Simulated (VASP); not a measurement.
# Zn16Se16F (a cell with a defect) in VASP: further runs

Zn16Se16F (a cell with a defect) is run at these levels: PBE; tasks: single point.

Everything below comes from runs of VASP 6.6.1. Logs are shortened: lines on timing, memory, paths and dates and some standing lists are left out, and cuts for length are marked.

## (1) The cell of the first run

The cell holds a defect, 33 atoms: a = 9.812 Å, b = 9.812 Å, c = 9.812 Å, α = 109.47°, β = 109.47°, γ = 109.47°.

## (2) Single point, PBE

Input file INCAR:

```
SYSTEM = Zn16Se16F
ALGO = Normal
EDIFF = 1E-7
ENCUT = 520
GGA = PE
ISIF = 2
ISMEAR = -1
LASPH = .TRUE.
LCHARG = .TRUE.
LELF = .TRUE.
LREAL = Auto
LVHAR = .TRUE.
LWAVE = .FALSE.
NBANDS = 170
NELECT = 296.0
NELM = 100
PREC = Accurate
SIGMA = 0.01
```

Input file KPOINTS:

```
Automatic mesh
0
Gamma
  1 1 1
  0.25 0.25 0.25
```

Input file POSCAR:

```
Zn16Se16F
1.0
   -5.6648850000      5.6648850000     -5.6648850000
    5.6648850000      5.6648850000      5.6648850000
    5.6648850000     -5.6648850000     -5.6648850000
Zn Se F
16 16 1
Direct
   -0.0265675048      0.0000783086      0.0002935470
   -0.0093836330      0.2486633136      0.7449414586
   -0.0020801087      0.5046346746      0.5048741525
   -0.0094002306      0.7447041514      0.2488753494
    0.2381912407      0.0000950670      0.7511776724
    0.2459526680      0.2553938910      0.5042073710
    0.2459782423      0.5040228897      0.2556691968
    0.2381912614      0.7509776213      0.0002975584
    0.4933422145      0.0000626332      0.4957165475
    0.4873054376      0.2492104256      0.2494104247
    0.4933563614      0.4955489922      0.0002985508
    0.5126482575      0.7706804357      0.7708741505
    0.7420665925      0.0000969572      0.2297443167
    0.7420763719      0.2294334496      0.0003005097
    0.7420202154      0.4961176877      0.7517346693
    0.7420442301      0.7514788054      0.4963904597
    0.0028391982      0.0000485283      0.2606202377
    0.0029009415      0.2604395908      0.0003045726
   -0.0080048886      0.5000255044      0.7504133047
   -0.0079980146      0.7501717247      0.5002493962
    0.2356452317      0.0000929577      0.0002937334
    0.2419025255      0.2499970208      0.7501436089
    0.2498643852      0.5078131333      0.5080593385
    0.2418821662      0.7499086952      0.2501824980
    0.4814108450      0.0000837061      0.7390914748
    0.4920514224      0.2502264823      0.5003451511
    0.4920580055      0.5001508213      0.2504544282
    0.4814233517      0.7389201277      0.0002995022
    0.7421097214      0.0000558567      0.4925548162
    0.7426102130      0.2612787126      0.2615031518
    0.7420963427      0.4922919347      0.0003096974
    0.7425200349      0.7397119816      0.7399722516
    0.7415050202      0.0001044102      0.0002944446
```

Potentials or basis: VASP PAW PBE potentials, release 64 (Zn, Se, F).

On the command line:

```sh
$ cat potpaw_PBE.64/Zn/POTCAR potpaw_PBE.64/Se/POTCAR potpaw_PBE.64/F/POTCAR > POTCAR
$ mpirun -np 1 vasp_std > vasp.out
```

OUTCAR:

```text
SYSTEM = Zn16Se16F
   EDIFF = 1E-7
   ENCUT = 520
   GGA = PE
   ISIF = 2
   ISMEAR = -1
   LASPH = .TRUE.
   LREAL = Auto
   NELECT = 296.0
   NELM = 100
   PREC = Accurate

 ion  position               nearest neighbor table
   1  0.973  0.000  0.000-  33 2.28  32 2.47  17 2.47  18 2.47  21 2.57
   2  0.991  0.249  0.745-  18 2.43  19 2.44  22 2.44  29 2.45
   3  0.998  0.505  0.505-  30 2.43  19 2.44  20 2.44  23 2.45
   4  0.991  0.745  0.249-  17 2.43  20 2.44  24 2.44  31 2.45
   5  0.238  0.000  0.751-  25 2.43  22 2.44  20 2.44  21 2.45
   6  0.246  0.255  0.504-  17 2.43  22 2.44  26 2.44  23 2.45
   7  0.246  0.504  0.256-  18 2.43  24 2.44  27 2.44  23 2.45
   8  0.238  0.751  0.000-  28 2.43  19 2.44  24 2.44  21 2.45
   9  0.493  0.000  0.496-  25 2.43  24 2.44  26 2.44  29 2.45
  10  0.487  0.249  0.249-  30 2.43  27 2.44  26 2.44  21 2.45
  11  0.493  0.496  0.000-  28 2.43  22 2.44  27 2.44  31 2.45
  12  0.513  0.771  0.771-  33 2.25  25 2.47  28 2.47  32 2.47  23 2.58
  13  0.742  0.000  0.230-  33 2.25  30 2.47  28 2.47  17 2.47  29 2.58
  14  0.742  0.229  0.000-  33 2.25  25 2.47  30 2.47  18 2.47  31 2.58
  15  0.742  0.496  0.752-  32 2.43  26 2.44  19 2.44  31 2.45
  16  0.742  0.751  0.496-  32 2.43  27 2.44  20 2.44  29 2.45
  17  0.003  0.000  0.261-   6 2.43   4 2.43   1 2.47  13 2.47
  18  0.003  0.260  0.000-   7 2.43   2 2.43   1 2.47  14 2.47
  19  0.992  0.500  0.750-   8 2.44   3 2.44   2 2.44  15 2.44
  20  0.992  0.750  0.500-   5 2.44   3 2.44   4 2.44  16 2.44
[... 11 lines left out ...]
  32  0.743  0.740  0.740-  16 2.43  15 2.43   1 2.47  12 2.47
  33  0.742  0.000  0.000-  14 2.25  12 2.25  13 2.25   1 2.28

  LATTYP: Found a body centered cubic cell.
 ALAT       =    11.3297700000

  Lattice vectors:

 A1 = (  -5.6648850000,   5.6648850000,  -5.6648850000)
 A2 = (   5.6648850000,   5.6648850000,   5.6648850000)
 A3 = (   5.6648850000,  -5.6648850000,  -5.6648850000)

Analysis of symmetry for initial positions (statically):
=====================================================================
 Subroutine PRICEL returns:
 Original cell was already a primitive cell.

 Routine SETGRP: Setting up the symmetry group for a
 body centered cubic supercell.

 Subroutine GETGRP returns: Found  1 space group operations
 (whereof  1 operations were pure point group operations)
 out of a pool of 48 trial point group operations.

The static configuration has the point symmetry C_1 .

Analysis of symmetry for dynamics (positions and initial velocities):
=====================================================================
 Subroutine PRICEL returns:
 Original cell was already a primitive cell.

 Routine SETGRP: Setting up the symmetry group for a
 body centered cubic supercell.

 Subroutine GETGRP returns: Found  1 space group operations
 (whereof  1 operations were pure point group operations)
 out of a pool of 48 trial point group operations.

The dynamic configuration has the point symmetry C_1 .

 Subroutine INISYM returns: Found  1 space group operations
 (whereof  1 operations are pure point group operations),
 and found     1 'primitive' translations

----------------------------------------------------------------------------------------

                                     Primitive cell

  volume of cell :     727.1655

  direct lattice vectors                    reciprocal lattice vectors
    -5.664885000  5.664885000 -5.664885000     0.000000000  0.088263045 -0.088263045
     5.664885000  5.664885000  5.664885000     0.088263045  0.088263045  0.000000000
     5.664885000 -5.664885000 -5.664885000     0.088263045  0.000000000 -0.088263045

  length of vectors
     9.811868639  9.811868639  9.811868639     0.124822795  0.124822795  0.124822795

  position of ions in fractional coordinates (direct lattice)
     0.973432495  0.000078309  0.000293547
     0.990616367  0.248663314  0.744941459
     0.997919891  0.504634675  0.504874153
     0.990599769  0.744704151  0.248875349
     0.238191241  0.000095067  0.751177672
     0.245952668  0.255393891  0.504207371
[... 25 lines left out ...]
     0.742520035  0.739711982  0.739972252
     0.741505020  0.000104410  0.000294445

  ion indices of the primitive-cell ions
   primitive index   ion index
                 1           1
                 2           2
                 3           3
                 4           4
                 5           5
                 6           6
[... 25 lines left out ...]
                32          32
                33          33

----------------------------------------------------------------------------------------

 KPOINTS: Automatic mesh

Automatic generation of k-mesh.
 Grid dimensions read from file:
 generate k-points for:    1    1    1

 Generating k-lattice:

  Cartesian coordinates                     Fractional coordinates (reciprocal lattice)
     0.000000000  0.088263045 -0.088263045     1.000000000  0.000000000  0.000000000
     0.088263045  0.088263045  0.000000000     0.000000000  1.000000000  0.000000000
     0.088263045  0.000000000 -0.088263045     0.000000000  0.000000000  1.000000000

  Length of vectors
     0.124822795  0.124822795  0.124822795

  Shift w.r.t. Gamma in fractional coordinates (k-lattice)
     0.250000000  0.250000000  0.250000000

 Subroutine IBZKPT returns following result:
 ===========================================

 Found      1 irreducible k-points:

 Following reciprocal coordinates:
            Coordinates               Weight
  0.250000  0.250000  0.250000      2.000000
   k-points           NKPTS =      1   k-points in BZ     NKDIM =      1   number of bands    NBANDS=    170
   number of dos      NEDOS =    301   number of ions     NIONS =     33
   total plane-waves  NPLWV = 512000
   dimension x,y,z NGX =    80 NGY =   80 NGZ =   80
   dimension x,y,z NGXF=   160 NGYF=  160 NGZF=  160
   ions per type =              16  16   1
   NGX,Y,Z   is equivalent  to a cutoff of  13.55, 13.55, 13.55 a.u.
   NGXF,Y,Z  is equivalent  to a cutoff of  27.11, 27.11, 27.11 a.u.
 SYSTEM =  Zn16Se16F
   PREC   = accura    normal or accurate (medium, high low for compatibility)
   ISTART =      0    job   : 0-new  1-cont  2-samecut
   ICHARG =      2    charge: 1-file 2-atom 10-const
   ISPIN  =      1    spin polarized calculation?
   LNONCOLLINEAR =      F non collinear calculations
   LSORBIT =      F    spin-orbit coupling
   LASPH  =      T    aspherical Exc in radial PAW
   ENCUT  =  520.0 eV  38.22 Ry    6.18 a.u.  18.24 18.24 18.24*2*pi/ulx,y,z
   NELM   =    100;   NELMIN=  2; NELMDL= -5     # of ELM steps
   EDIFF  = 0.1E-06   stopping-criterion for ELM
   LREAL  =      T    real-space projection
   EDIFFG = 0.1E-05   stopping-criterion for IOM
   NSW    =      0    number of steps for IOM
   IBRION =     -1    ionic relax: 0-MD 1-quasi-New 2-CG
   NFREE  =      0    steps in history (QN), initial steepest desc. (CG)
   ISIF   =      2    stress and relaxation
   ISYM   =      2    0-nonsym 1-usesym 2-fastsym
   POTIM  = 0.5000    time-step for ionic-motion
   TEBEG  =    0.0;   TEEND  =   0.0 temperature during run
   PSTRESS=    0.0 pullay stress
   NELECT =     296.0000    total number of electrons
   NUPDOWN=      -1.0000    fix difference up-down
   EMIN   =  10.00;   EMAX   =-10.00  energy-range for DOS
   EFERMI =   0.00;   METHOD = LEGACY
   ISMEAR =    -1;   SIGMA  =   0.01  broadening in eV -4-tet -1-fermi 0-gaus
   EFERMI_NEDOS =   21; number of points for ismear=-14 and -15
   IALGO  =     38    algorithm
   IMIX   =      4    mixing-type and parameters
     AMIX     =   0.40;   BMIX     =  1.00
     AMIX_MAG =   1.60;   BMIX_MAG =  1.00
  volume/ion in A,a.u.               =      22.04       148.70
  Fermi-wavevector in a.u.,A,eV,Ry     =   1.213280  2.292766 20.028428  1.472048
  Thomas-Fermi vector in A             =   2.348737
   LORBIT       =      0    0 simple, 1 ext, 2 COOP (PROOUT), +10 PAW based schemes
   GGA     = PE    functional components
   LHFCALC =     F    Hartree Fock is set to
   AEXX    =    0.0000 exact exchange contribution
   IVDW    =     0    specifies the selected vdW correction
   LEPSILON=     F    determine dielectric tensor
   LRPA    =     F    only Hartree local field effects (RPA)
 non-spin polarized calculation
  energy-cutoff  :      520.00
  volume of cell :      727.17
 maximum number of plane-waves:     19608
 NGX is ok and might be reduce to    72
   NGX = 37   NGY = 37   NGZ = 37

 number of electron     296.0000010 magnetization

 Free energy of the ion-electron system (eV)
  ---------------------------------------------------
  ext. energy  EPLUGINS =         0.00000000
  ---------------------------------------------------
  free energy    TOTEN  =       -96.71155546 eV

  energy without entropy =      -96.71155546  energy(sigma->0) =      -96.71155546

 E-fermi :   1.6200     XC(G=0):  -9.4166

 val. band max:        1.3479643050   @ k =   0.2500   0.2500   0.2500
 cond. band min:       4.4934577286   @ k =   0.2500   0.2500   0.2500
 fundamental gap:      3.1454934236
 Fermi energy:         1.6199834900

 k-point     1 :       0.2500    0.2500    0.2500
  band No.  band energies     occupation
      1     -20.5974      2.00000
      2     -11.2236      2.00000
      3     -11.2233      2.00000
      4     -11.2233      2.00000
      5     -11.0321      2.00000
      6     -10.7103      2.00000
[... 152 lines left out ...]
    159       5.4829      0.00000
    160       5.4829      0.00000
 [bands above 160 left out]

------------------------ aborting loop because EDIFF is reached ----------------------------------------

  FORCE on cell =-STRESS in cart. coord.  units (eV):
  Direction    XX          YY          ZZ          XY          YZ          ZX
  --------------------------------------------------------------------------------------
  -------------------------------------------------------------------------------------
  Total       23.2113486     23.2132067     23.2165086     -0.0255619     -0.0293148      0.0282332
  in kB       51.1419958     51.1460897     51.1533648     -0.0563210     -0.0645898      0.0622067
  external PRESSURE =      51.1471501 kB  Pullay stress =       0.0000000 kB

 VOLUME and BASIS-vectors are now :
 -----------------------------------------------------------------------------
  energy-cutoff  :      520.00
  volume of cell :      727.17
      direct lattice vectors                 reciprocal lattice vectors
    -5.664885000  5.664885000 -5.664885000     0.000000000  0.088263045 -0.088263045
     5.664885000  5.664885000  5.664885000     0.088263045  0.088263045  0.000000000
     5.664885000 -5.664885000 -5.664885000     0.088263045  0.000000000 -0.088263045

 POSITION                                       TOTAL-FORCE (eV/Angst)
 -----------------------------------------------------------------------------------
     -5.51228      5.51316     -5.51560        -0.001678      0.001868     -0.001516
      0.01693      2.80037     -8.42309        -0.000356      0.000354      0.002039
      0.06565      5.65174     -5.65446        -0.000969     -0.001847      0.001857
      0.01688      8.42045     -2.80282        -0.000380     -0.002411     -0.000830
      2.90655     -2.90547     -5.60412         0.004659     -0.004944      0.001078
      2.90976     -0.01621     -2.80279         0.002805      0.000308     -0.001076
[... 25 lines left out ...]
      4.17595      4.20482     -4.20777        -0.003466     -0.000316     -0.001211
     -4.19828      4.19946     -4.20162        -0.004748      0.004405     -0.004498
 -----------------------------------------------------------------------------------
    total drift:                               -0.051087      0.048826     -0.041304

  FREE ENERGIE OF THE ION-ELECTRON SYSTEM (eV)
  ---------------------------------------------------
  free  energy   TOTEN  =       -96.7115554577 eV

  energy  without entropy=      -96.7115554577  energy(sigma->0) =      -96.71155546
```

It took 6.5 min on 1 thread of Intel Xeon Platinum 8488C (Sapphire Rapids), shared host; peak memory 1 GiB.

Results:

| Item | Value |
| --- | --- |
| Free energy | -96.7116 eV |
| Largest force | 0.024 eV/Å |

Forces on the atoms (eV/Å):
```
Zn  -0.002  0.002 -0.002
Zn   0.000  0.000  0.002
Zn  -0.001 -0.002  0.002
Zn   0.000 -0.002 -0.001
Zn   0.005 -0.005  0.001
Zn   0.003  0.000 -0.001
Zn   0.003  0.001 -0.001
Zn   0.005 -0.001  0.005
Zn   0.002 -0.002 -0.001
Zn   0.001 -0.005  0.005
Zn   0.002  0.001  0.002
Zn  -0.009 -0.012  0.011
Zn   0.011 -0.012 -0.009
Zn   0.012  0.009  0.012
Zn   0.000 -0.002 -0.001
Zn   0.000  0.000  0.002
Se  -0.001  0.002 -0.005
Se   0.001  0.003 -0.002
Se  -0.006  0.005 -0.004
Se  -0.004  0.005 -0.006
Se   0.015 -0.015  0.011
Se  -0.005  0.005 -0.007
Se  -0.004  0.004 -0.003
Se  -0.003  0.005 -0.007
Se   0.000 -0.001  0.007
Se  -0.005  0.005 -0.005
Se  -0.005  0.005 -0.004
Se   0.000 -0.006  0.001
Se  -0.004  0.006  0.002
Se   0.004 -0.002  0.002
Se  -0.003  0.003 -0.003
Se  -0.003  0.000 -0.001
F   -0.005  0.004 -0.004
```

Caveat: the k points lie up to 0.78 Å⁻¹ apart; the cell carries a net charge on a neutralising background, which shifts energy and pressure; the cell is charged against a uniform background, so pressure and absolute levels hang on convention.

## (3) Single point, PBE

Input file INCAR:

```
PREC = Accurate
ENCUT = 520
EDIFF = 1E-6
ISMEAR = -1
SIGMA = 0.01
LREAL = Auto
LASPH = True
NELM = 60
ALGO = Normal
ISIF = 2
LWAVE = False
LCHARG = False
GGA = PE
NELECT = 296.0
NBANDS = 170
```

KPOINTS is that of step 2.

Input file POSCAR:

```
Zn16Se16F
1.0
   -5.6648850000      5.6648850000     -5.6648850000
    5.6648850000      5.6648850000      5.6648850000
    5.6648850000     -5.6648850000     -5.6648850000
Zn Se F
16 16 1
Direct
   -0.0086065363     -0.0005602292     -0.0049422810
   -0.0017314602      0.2549192505      0.7546595642
   -0.0086033970      0.4953558776      0.4991628785
   -0.0268170372      0.7507643260      0.2504870935
    0.2468002998      0.0061597683      0.7545699343
    0.2468033968      0.2548420152      0.5059188861
    0.2386919842      0.5019756410      0.2504957179
    0.2386838300      0.7507569746      0.0016921204
    0.4875076329     -0.0003821102      0.4993370271
    0.4941092640      0.2465813072      0.2504881632
    0.5129189164      0.5209403710      0.0206646670
    0.4940901742      0.7507527058      0.7462938984
    0.7427555584     -0.0194012641      0.2505008626
    0.7427282297      0.2466821417      0.0018663040
    0.7427468485      0.5021240610      0.7464116088
    0.7427027017      0.7507392320      0.4803042751
    0.0035710322      0.0114701568      0.2504777014
   -0.0072869056      0.2507563598      0.0005054114
   -0.0072744466      0.5007689281      0.7504711267
    0.0035431666      0.7507609764      0.5111861060
    0.2427072194      0.0007457544      0.0004618691
    0.2503042269      0.2582598526      0.7580076308
    0.2427049611      0.5007274227      0.5004767649
    0.2355738366      0.7507866110      0.2505144466
    0.4927464364      0.0008072976      0.7505331670
    0.4927435824      0.2508156032      0.5005341694
    0.4819408212      0.4898366596      0.2504711279
    0.4819631584      0.7507709493     -0.0104258112
    0.7428591245      0.0116671998      0.5114010273
    0.7428035764      0.2432565871      0.2505179790
    0.7428651522      0.4900594735     -0.0102155231
    0.7427957480      0.7507705718      0.7429744939
    0.7426189169     -0.2492220679      0.2505004738
```

Potentials or basis: VASP PAW PBE potentials, release 64 (Zn, Se, F).

On the command line:

```sh
$ cat potpaw_PBE.64/Zn/POTCAR potpaw_PBE.64/Se/POTCAR potpaw_PBE.64/F/POTCAR > POTCAR
$ mpirun -np 1 vasp_std > vasp.out
```

Wall time 5.9 min (1 thread of Intel Xeon Platinum 8488C (Sapphire Rapids), shared host); peak memory 1 GiB.

The run converged. Its results:

| Property | Result |
| --- | --- |
| Free energy | -96.7121 eV |
| Largest force | 0.019 eV/Å |

Forces in eV/Å, atoms in the order of the input:
```
Zn   0.004  0.002 -0.002
Zn   0.005 -0.002  0.002
Zn   0.003  0.002 -0.002
Zn   0.000  0.000  0.000
Zn  -0.001 -0.003 -0.002
Zn  -0.001  0.002  0.003
Zn   0.000 -0.005  0.001
Zn   0.000  0.000  0.004
Zn   0.004  0.000  0.000
Zn   0.003 -0.005  0.003
Zn  -0.003 -0.005  0.005
Zn   0.003 -0.002  0.004
Zn   0.005  0.003  0.005
Zn  -0.002  0.003  0.004
Zn  -0.002 -0.004 -0.002
Zn   0.005 -0.004 -0.004
Se   0.001  0.000 -0.006
Se  -0.004  0.005 -0.003
Se  -0.004  0.003 -0.004
Se   0.002  0.006 -0.001
Se  -0.003  0.005 -0.004
Se  -0.001  0.005 -0.004
Se  -0.003  0.004 -0.004
Se   0.015 -0.009  0.009
Se  -0.006  0.003 -0.003
Se  -0.006  0.004 -0.002
Se  -0.002 -0.003  0.001
Se  -0.002 -0.002  0.002
Se   0.001 -0.001  0.001
Se  -0.005 -0.009 -0.003
Se   0.001  0.003 -0.002
Se  -0.004  0.002  0.007
F   -0.001  0.000 -0.001
```

Levels at points of the mesh, in eV from the Fermi level:
| k point | band 144 | band 145 | band 146 | band 147 | band 148 | band 149 | band 150 | band 151 | band 152 | band 153 |
| --- | --- | --- | --- | --- | --- | --- | --- | --- | --- | --- |
| (0.25, 0.25, 0.25) | -0.39 | -0.39 | -0.27 | -0.27 | -0.27 | 2.88 | 2.88 | 2.88 | 2.98 | 3.77 |

Caveat: the k points lie up to 0.78 Å⁻¹ apart; the cell carries a net charge on a neutralising background, which shifts energy and pressure; the cell is charged against a uniform background, so pressure and absolute levels hang on convention.

(Part 1 of 2 ends here.)
